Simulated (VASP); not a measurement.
# RbTeO3 (P1) in VASP: a series of runs, part 2 of 2

VASP 6.6.1. The steps go on from the part before.

### 5 Single point, PBEsol

INCAR

```
ALGO = Normal ; EDIFF = 1E-6
ENCUT = 520 ; GGA = PS
ISIF = 2 ; ISMEAR = -1
LASPH = True ; LCHARG = False
LREAL = False ; LWAVE = False
NBANDS = 24 ; NELM = 80
PREC = Accurate ; SIGMA = 0.1
```

KPOINTS

```
k-points
0
Gamma
  5 5 5
```

POSCAR

```
RbTeO3
1.0
    4.1723400000      0.0000000000      0.0000000000
    0.0000000000      4.1723400000      0.0000000000
    0.0000000000      0.0000000000      4.1723400000
Rb Te O
1 1 3
Direct
   -0.0075468523     -0.0006489223      0.0067916205
    0.4806733582      0.4884206226      0.4954149287
    0.5006526985      0.5013954737      0.0286381927
    0.4984756994      0.0156302338      0.5141412474
    0.0134968488      0.5052260493      0.5134599159
```

Potentials or basis: VASP PAW PBE potentials, release 64 (Rb_sv, Te, O).

Started as:

```sh
$ cat potpaw_PBE.64/Rb_sv/POTCAR potpaw_PBE.64/Te/POTCAR potpaw_PBE.64/O/POTCAR > POTCAR
$ mpirun -np 1 vasp_std > vasp.out
```

OUTCAR:

```text
EDIFF = 1E-6
   ENCUT = 520
   GGA = PS
   ISIF = 2
   ISMEAR = -1
   LASPH = True
   LREAL = False
   NELM = 80
   PREC = Accurate

 ion  position               nearest neighbor table
   1  0.992  0.999  0.007-   4 2.91   5 2.91   3 2.92   3 2.93   4 2.95   5 2.95   5 2.95   4 2.96
                             3 2.97   3 2.98   5 2.99   4 2.99   2 3.53   2 3.58   2 3.59   2 3.59
   2  0.481  0.488  0.495-   3 1.95   5 1.95   4 1.98   4 2.20   5 2.23   3 2.23   1 3.53   1 3.58
                             1 3.59   1 3.59   1 3.64   1 3.64   1 3.64   1 3.70
   3  0.501  0.501  0.029-   2 1.95   2 2.23   1 2.92   1 2.93   1 2.97   1 2.98
   4  0.498  0.016  0.514-   2 1.98   2 2.20   1 2.91   1 2.95   1 2.96   1 2.99
   5  0.013  0.505  0.513-   2 1.95   2 2.23   1 2.91   1 2.95   1 2.95   1 2.99

  LATTYP: Found a simple cubic cell.
 ALAT       =     4.1723400000

  Lattice vectors:

 A1 = (   4.1723400000,   0.0000000000,   0.0000000000)
 A2 = (   0.0000000000,   4.1723400000,   0.0000000000)
 A3 = (   0.0000000000,   0.0000000000,   4.1723400000)

Analysis of symmetry for initial positions (statically):
=====================================================================
 Subroutine PRICEL returns:
 Original cell was already a primitive cell.

 Routine SETGRP: Setting up the symmetry group for a
 simple cubic supercell.

 Subroutine GETGRP returns: Found  1 space group operations
 (whereof  1 operations were pure point group operations)
 out of a pool of 48 trial point group operations.

The static configuration has the point symmetry C_1 .

Analysis of symmetry for dynamics (positions and initial velocities):
=====================================================================
 Subroutine PRICEL returns:
 Original cell was already a primitive cell.

[... 129 lines left out ...]
   EFERMI_NEDOS =   21; number of points for ismear=-14 and -15
   IALGO  =     38    algorithm
   IMIX   =      4    mixing-type and parameters
     AMIX     =   0.40;   BMIX     =  1.00
     AMIX_MAG =   1.60;   BMIX_MAG =  1.00
  volume/ion in A,a.u.               =      14.53        98.03
  Fermi-wavevector in a.u.,A,eV,Ry     =   1.258538  2.378293 21.550523  1.583919
  Thomas-Fermi vector in A             =   2.392143
   LORBIT       =      0    0 simple, 1 ext, 2 COOP (PROOUT), +10 PAW based schemes
   GGA     = PS    functional components
   LHFCALC =     F    Hartree Fock is set to
   AEXX    =    0.0000 exact exchange contribution
   IVDW    =     0    specifies the selected vdW correction
   LEPSILON=     F    determine dielectric tensor
   LRPA    =     F    only Hartree local field effects (RPA)
 non-spin polarized calculation
  energy-cutoff  :      520.00
  volume of cell :       72.63
 maximum number of plane-waves:      1961
   NGX = 15   NGY = 15   NGZ = 15

 number of electron      33.0000004 magnetization

 Free energy of the ion-electron system (eV)
  ---------------------------------------------------
  ext. energy  EPLUGINS =         0.00000000
  ---------------------------------------------------
  free energy    TOTEN  =       -26.43574689 eV

  energy without entropy =      -26.38901252  energy(sigma->0) =      -26.41237971

 E-fermi :   3.8602     XC(G=0): -10.6292

 val. band max:        3.8584934686   @ k =  -0.2000   0.2000   0.4000
 cond. band min:       3.8661103447   @ k =   0.2000  -0.2000   0.4000
 fundamental gap:      0.0076168761
 Fermi energy:         3.8601713185

 k-point     1 :       0.0000    0.0000    0.0000
  band No.  band energies     occupation
      1     -20.4528      2.00000
      2     -15.6945      2.00000
      3     -12.9925      2.00000
      4     -12.9545      2.00000
      5      -4.9802      2.00000
      6      -4.9478      2.00000
[... 637 lines left out ...]
     23      13.3468      0.00000
     24      13.5189      0.00000

 [... further k-points ...]

------------------------ aborting loop because EDIFF is reached ----------------------------------------

  FORCE on cell =-STRESS in cart. coord.  units (eV):
  Direction    XX          YY          ZZ          XY          YZ          ZX
  --------------------------------------------------------------------------------------
  -------------------------------------------------------------------------------------
  Total       -0.2798735     -0.8023064     -0.2278515      0.0197676      0.0003777      0.0174248
  in kB       -6.1735250    -17.6974926     -5.0260099      0.4360394      0.0083307      0.3843611
  external PRESSURE =      -9.6323425 kB  Pullay stress =       0.0000000 kB

 VOLUME and BASIS-vectors are now :
 -----------------------------------------------------------------------------
  energy-cutoff  :      520.00
  volume of cell :       72.63
      direct lattice vectors                 reciprocal lattice vectors
     4.172340000  0.000000000  0.000000000     0.239673660  0.000000000  0.000000000
     0.000000000  4.172340000  0.000000000     0.000000000  0.239673660  0.000000000
     0.000000000  0.000000000  4.172340000     0.000000000  0.000000000  0.239673660

 POSITION                                       TOTAL-FORCE (eV/Angst)
 -----------------------------------------------------------------------------------
      4.14085      4.16963      0.02834        -0.026962     -0.046875     -0.023481
      2.00553      2.03786      2.06704         0.081784      0.008460      0.080403
      2.08889      2.09199      0.11949        -0.001418      0.048008     -0.093791
      2.07981      0.06521      2.14517         0.021457     -0.009903      0.013558
      0.05631      2.10797      2.14233        -0.074861      0.000310      0.023311
 -----------------------------------------------------------------------------------
    total drift:                                0.000043      0.000294     -0.000040

  FREE ENERGIE OF THE ION-ELECTRON SYSTEM (eV)
  ---------------------------------------------------
  free  energy   TOTEN  =       -26.4357468928 eV

  energy  without entropy=      -26.3890125235  energy(sigma->0) =      -26.41237971
```

OSZICAR:

```text
N       E                     dE             d eps       ncg     rms          rms(c)
DAV:   1     0.179487797961E+03    0.17949E+03   -0.16718E+04  3024   0.128E+03
DAV:   2    -0.207171075317E+02   -0.20020E+03   -0.19253E+03  4112   0.264E+02
DAV:   3    -0.310497766713E+02   -0.10333E+02   -0.10258E+02  4048   0.605E+01
DAV:   4    -0.312638187455E+02   -0.21404E+00   -0.21395E+00  4224   0.791E+00
DAV:   5    -0.312657095954E+02   -0.18908E-02   -0.18907E-02  4048   0.661E-01    0.245E+01
DAV:   6    -0.265961594209E+02    0.46696E+01   -0.15103E+01  3408   0.256E+01    0.124E+01
DAV:   7    -0.264962641157E+02    0.99895E-01   -0.12245E+00  3528   0.665E+00    0.140E+01
DAV:   8    -0.264679782979E+02    0.28286E-01   -0.35899E-02  3944   0.122E+00    0.118E+01
DAV:   9    -0.264381386728E+02    0.29840E-01   -0.65297E-02  3664   0.180E+00    0.120E+00
DAV:  10    -0.264356915671E+02    0.24471E-02   -0.10031E-02  3664   0.638E-01    0.133E+00
DAV:  11    -0.264357484302E+02   -0.56863E-04   -0.85888E-04  3976   0.184E-01    0.379E-01
DAV:  12    -0.264357554785E+02   -0.70483E-05   -0.66610E-05  3752   0.592E-02    0.746E-02
DAV:  13    -0.264357510190E+02    0.44595E-05   -0.60998E-06  3760   0.178E-02    0.697E-02
DAV:  14    -0.264357466944E+02    0.43246E-05   -0.10067E-05  3800   0.218E-02    0.229E-02
DAV:  15    -0.264357468928E+02   -0.19834E-06   -0.67225E-07  1968   0.544E-03
   1 F= -.26435747E+02 E0= -.26412380E+02  d E =-.467344E-01
```

stdout:

```text
POSCAR found type information on POSCAR RbTeO
 POSCAR found :  3 types and       5 ions
 scaLAPACK will be used
 -----------------------------------------------------------------------------
|                                                                             |
|                                                                             |
|     You enforced a specific xc type in the INCAR file but a different       |
|     I HOPE YOU KNOW WHAT YOU ARE DOING!                                     |
|                                                                             |
 -----------------------------------------------------------------------------

 LDA part: xc-table for (Slater+PW92), standard interpolation
 POSCAR, INCAR and KPOINTS ok, starting setup
 FFT: planning ... GRIDC
 FFT: planning ... GRID_SOFT
 FFT: planning ... GRID
 WAVECAR not read
 entering main loop
```

It took 98 s on 1 thread of Intel Xeon 8259CL, shared host; peak memory 0.25 GiB.

Results:

```
Free energy            : -26.4357 eV
Pressure               : -1.0 GPa
Largest force          : 0.115 eV/Å
Band gap on the k mesh : zero (an odd number of electrons rules out a gap without spin polarisation)
```

Forces on the atoms (eV/Å):
```
Rb  -0.027 -0.047 -0.023
Te   0.082  0.008  0.080
O   -0.001  0.048 -0.094
O    0.021 -0.010  0.014
O   -0.075  0.000  0.023
```

Caveat: the PAW data sets were made with another functional, which shifts forces and pressure a little; spin-orbit coupling is left out, which moves the levels of the heavy elements; an odd number of electrons without spin polarisation forces a metal; a magnetic or distorted state may lie lower.

### 6 The runs side by side

| cell | gap on the mesh (eV) | pressure (GPa) | largest force (eV/Å) |
| --- | --- | --- | --- |
| as given, atomic positions A | none | -1.0 | 0.20 |
| as given, atomic positions B | none | -0.6 | 0.18 |
| as given, atomic positions C | none | -0.9 | 0.13 |
| as given, atomic positions D | none | -1.0 | 0.11 |

Alike in all rows: task single point; level PBEsol; potentials or basis VASP PAW PBE potentials, release 64 (Rb_sv, Te, O); no spin polarisation; k mesh 5 × 5 × 5; cutoff (eV) 520; smearing fermi-dirac 0.1 eV.

Caveats: the PAW data sets were made with another functional, which shifts forces and pressure a little; spin-orbit coupling is left out, which moves the levels of the heavy elements; an odd number of electrons without spin polarisation forces a metal; a magnetic or distorted state may lie lower.

Absolute energies hang on the potentials; compare differences alone.
